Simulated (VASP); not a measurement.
# BRh (P6_3/mmc) in VASP: electric field gradients with r2SCAN

Aim: the electric field gradients of BRh with r2SCAN.

Everything below comes from runs of VASP 6.6.1. Logs are shortened: lines on timing, memory, paths and dates and some standing lists are left out, and cuts for length are marked.

## Step 1: The cell of the first run

It takes space group P6_3/mmc (No. 194, hexagonal). Conventional cell: a = 3.377 Å, b = 3.377 Å, c = 4.096 Å, α = 90.00°, β = 90.00°, γ = 120.00°. B (site symmetry -3m) has 2 B at 2.05 Å and 6 Rh at 2.20 Å within 2.7 Å. Rh (site symmetry -6m2) has 6 B at 2.20 Å and 6 Rh at 2.83 Å within 2.9 Å.

## Step 2: Electric field gradients, r2SCAN

File POSCAR:

```
BRh
1.0
    3.3770702812      0.0000000000      0.0000000000
   -1.6885351406      2.9246286539      0.0000000000
    0.0000000000      0.0000000000      4.0956848600
B Rh
2 2
Direct
    0.0000000000      0.0000000000      0.0000000000
    0.0000000000      0.0000000000      0.5000000000
    0.6666666667      0.3333333333      0.7500000000
    0.3333333333      0.6666666667      0.2500000000
```

File INCAR.step1:

```
SYSTEM = BRh
  ALGO = Normal
  EDIFF = 1E-4
  ENCUT = 520
  GGA = PE
  ISMEAR = -1
  LASPH = .TRUE.
  LCHARG = .FALSE.
  LREAL = .FALSE.
  LWAVE = .TRUE.
  NBANDS = 26
  NELM = 100
  PREC = Accurate
  SIGMA = 0.05
```

File INCAR.step2:

```
SYSTEM = BRh
  ALGO = Normal
  EDIFF = 1E-8
  ENCUT = 520
  ISIF = 2
  ISMEAR = -1
  ISTART = 1
  LASPH = .TRUE.
  LCHARG = .FALSE.
  LEFG = .TRUE.
  LMIXTAU = .TRUE.
  LREAL = .FALSE.
  LWAVE = .FALSE.
  METAGGA = R2SCAN
  NBANDS = 26
  NELM = 100
  PREC = Accurate
  SIGMA = 0.05
```

File KPOINTS:

```
k-points
0
G
  12 12 9
  0 0 0
```

Potentials or basis: VASP PAW PBE potentials, release 64 (B, Rh_pv).

Started as:

```bash
$ cat potpaw_PBE.64/B/POTCAR potpaw_PBE.64/Rh_pv/POTCAR > POTCAR
$ cp INCAR.step1 INCAR
$ mpirun -np 1 vasp_std > vasp.out
$ cp INCAR.step2 INCAR
$ mpirun -np 1 vasp_std > vasp.out
```

OUTCAR:

```text
SYSTEM = BRh
   EDIFF = 1E-8
   ENCUT = 520
   ISIF = 2
   ISMEAR = -1
   ISTART = 1
   LASPH = .TRUE.
   LREAL = .FALSE.
   METAGGA = R2SCAN
   NELM = 100
   PREC = Accurate

 ion  position               nearest neighbor table
   1  0.000  0.000  0.000-   2 2.05   2 2.05   4 2.20   3 2.20   3 2.20   4 2.20   3 2.20   4 2.20

   2  0.000  0.000  0.500-   1 2.05   1 2.05   4 2.20   3 2.20   3 2.20   4 2.20   3 2.20   4 2.20

   3  0.667  0.333  0.750-   1 2.20   2 2.20   1 2.20   2 2.20   1 2.20   2 2.20   4 2.83   4 2.83
                             4 2.83   4 2.83   4 2.83   4 2.83
   4  0.333  0.667  0.250-   1 2.20   2 2.20   1 2.20   2 2.20   1 2.20   2 2.20   3 2.83   3 2.83
                             3 2.83   3 2.83   3 2.83   3 2.83

  LATTYP: Found a hexagonal cell.
 ALAT       =     3.3770702812
 C/A-ratio  =     1.2127923078

  Lattice vectors:

 A1 = (   3.3770702812,   0.0000000000,   0.0000000000)
 A2 = (  -1.6885351406,   2.9246286539,   0.0000000000)
 A3 = (   0.0000000000,   0.0000000000,   4.0956848600)

Analysis of symmetry for initial positions (statically):
=====================================================================
 Subroutine PRICEL returns:
 Original cell was already a primitive cell.

 Routine SETGRP: Setting up the symmetry group for a
 hexagonal supercell.

 Subroutine GETGRP returns: Found 24 space group operations
 (whereof 12 operations were pure point group operations)
 out of a pool of 24 trial point group operations.

The static configuration has the point symmetry D_3d.
 The point group associated with its full space group is D_6h.

Analysis of symmetry for dynamics (positions and initial velocities):
=====================================================================
 Subroutine PRICEL returns:
 Original cell was already a primitive cell.

 Routine SETGRP: Setting up the symmetry group for a
 hexagonal supercell.

 Subroutine GETGRP returns: Found 24 space group operations
 (whereof 12 operations were pure point group operations)
 out of a pool of 24 trial point group operations.

The dynamic configuration has the point symmetry D_3d.
 The point group associated with its full space group is D_6h.

 Subroutine INISYM returns: Found 24 space group operations
 (whereof 12 operations are pure point group operations),
[... 139 lines left out ...]

 Free energy of the ion-electron system (eV)
  ---------------------------------------------------
  ext. energy  EPLUGINS =         0.00000000
  ---------------------------------------------------
  free energy    TOTEN  =       -64.68600660 eV

  energy without entropy =      -64.68262936  energy(sigma->0) =      -64.68431798

 E-fermi :  11.1011     XC(G=0): -14.5341

 val. band max:       11.0976383359   @ k =   0.0000   0.0000   0.0000
 cond. band min:      11.1215654024   @ k =   0.3333  -0.0000   0.1111
 fundamental gap:      0.0239270665
 Fermi energy:        11.1010645698

 k-point     1 :       0.0000    0.0000    0.0000
  band No.  band energies     occupation
      1     -37.6259      2.00000
      2     -37.6259      2.00000
      3     -37.5165      2.00000
      4     -37.5069      2.00000
      5     -37.5069      2.00000
      6     -37.1319      2.00000
[... 685 lines left out ...]
     25      22.1765      0.00000
     26      23.3354      0.00000

 [... further k-points ...]
[... 5 lines left out ...]
  --------------------------------------------------------------------------------------
  -------------------------------------------------------------------------------------
  Total       -0.1010063     -0.1010063      0.1668347      0.0000000      0.0000000      0.0000000
  in kB       -4.0005699     -4.0005699      6.6078425      0.0000000      0.0000000      0.0000000
  external PRESSURE =      -0.4644325 kB  Pullay stress =       0.0000000 kB

 VOLUME and BASIS-vectors are now :
 -----------------------------------------------------------------------------
  energy-cutoff  :      520.00
  volume of cell :       40.45
      direct lattice vectors                 reciprocal lattice vectors
     3.377070281  0.000000000  0.000000000     0.296114655  0.170961876  0.000000000
    -1.688535141  2.924628654  0.000000000     0.000000000  0.341923751  0.000000000
     0.000000000  0.000000000  4.095684860     0.000000000  0.000000000  0.244159410

 POSITION                                       TOTAL-FORCE (eV/Angst)
 -----------------------------------------------------------------------------------
      0.00000      0.00000      0.00000         0.000000      0.000000     -0.000000
      0.00000      0.00000      2.04784        -0.000000      0.000000     -0.000000
      1.68854      0.97488      3.07176         0.000000      0.000000      0.000000
     -0.00000      1.94975      1.02392        -0.000000     -0.000000     -0.000000
 -----------------------------------------------------------------------------------
    total drift:                                0.000000     -0.000000     -0.000000

  FREE ENERGIE OF THE ION-ELECTRON SYSTEM (eV)
  ---------------------------------------------------
  free  energy   TOTEN  =       -64.6860065952 eV

  energy  without entropy=      -64.6826293586  energy(sigma->0) =      -64.68431798

 Electric field gradients (V/A^2)
---------------------------------------------------------------------
 ion       V_xx      V_yy      V_zz      V_xy      V_xz      V_yz
---------------------------------------------------------------------
   1      -5.752    -5.752    11.505     0.000     0.000    -0.000
   2      -5.752    -5.752    11.505     0.000    -0.000     0.000
   3      51.434    51.435  -102.869     0.001     0.000     0.000
   4      51.434    51.435  -102.869     0.001     0.000     0.000
---------------------------------------------------------------------

 Electric field gradients after diagonalization (V/A^2)
 (convention: |V_zz| > |V_xx| > |V_yy|)
----------------------------------------------------------------------
 ion       V_xx      V_yy      V_zz     asymmetry (V_yy - V_xx)/ V_zz
----------------------------------------------------------------------
   1      -5.752    -5.752    11.505       0.000
   2      -5.752    -5.752    11.505       0.000
   3      51.435    51.434  -102.869       0.000
   4      51.435    51.434  -102.869       0.000
----------------------------------------------------------------------

           NMR quadrupolar parameters

 Cq : quadrupolar parameter    Cq=e*Q*V_zz/h
 eta: asymmetry parameters     (V_yy - V_xx)/ V_zz
 Q  : nuclear electric quadrupole moment in mb (millibarn)
----------------------------------------------------------------------
 ion       Cq(MHz)       eta       Q (mb)
----------------------------------------------------------------------
   1       0.028       0.000       1.000
   2       0.028       0.000       1.000
   3      -0.249       0.000       1.000
   4      -0.249       0.000       1.000
----------------------------------------------------------------------
```

It took 3.1 min on 1 thread of Intel Xeon 6975P-C (Granite Rapids), shared host; peak memory 0.22 GiB.

What came out:

```yaml
Free_energy: -64.6860 eV
Pressure: 0.0 GPa
Band_gap_on_the_k_mesh: zero (band 18 reaches 12.06 eV, above the bottom of band 19 at 10.38 eV)
```

Levels at points of the mesh, in eV from the Fermi level:
| k point | band 14 | band 15 | band 16 | band 17 | band 18 | band 19 | band 20 | band 21 | band 22 | band 23 |
| --- | --- | --- | --- | --- | --- | --- | --- | --- | --- | --- |
| (0.00, 0.00, 0.00) | -3.58 | -3.58 | -3.02 | -3.02 | -2.48 | 0.00 | 6.00 | 6.00 | 6.74 | 6.95 |
| (0.50, 0.00, 0.00) | -4.03 | -2.18 | -2.11 | -1.37 | -0.83 | -0.38 | 1.24 | 3.45 | 4.82 | 8.24 |

Electric field gradients, principal values (V/Å²):
```
atom   least  middle  greatest (by size)
 1 B  -5.752  -5.752              11.505
 2 B  -5.752  -5.752              11.505
3 Rh  51.434  51.435            -102.869
4 Rh  51.434  51.435            -102.869
```

Caveat: without QUAD_EFG the Cq values of the log hold for a quadrupole moment of 1 mb, not for the nuclei; the PAW data sets were made with another functional, which shifts forces and pressure a little.
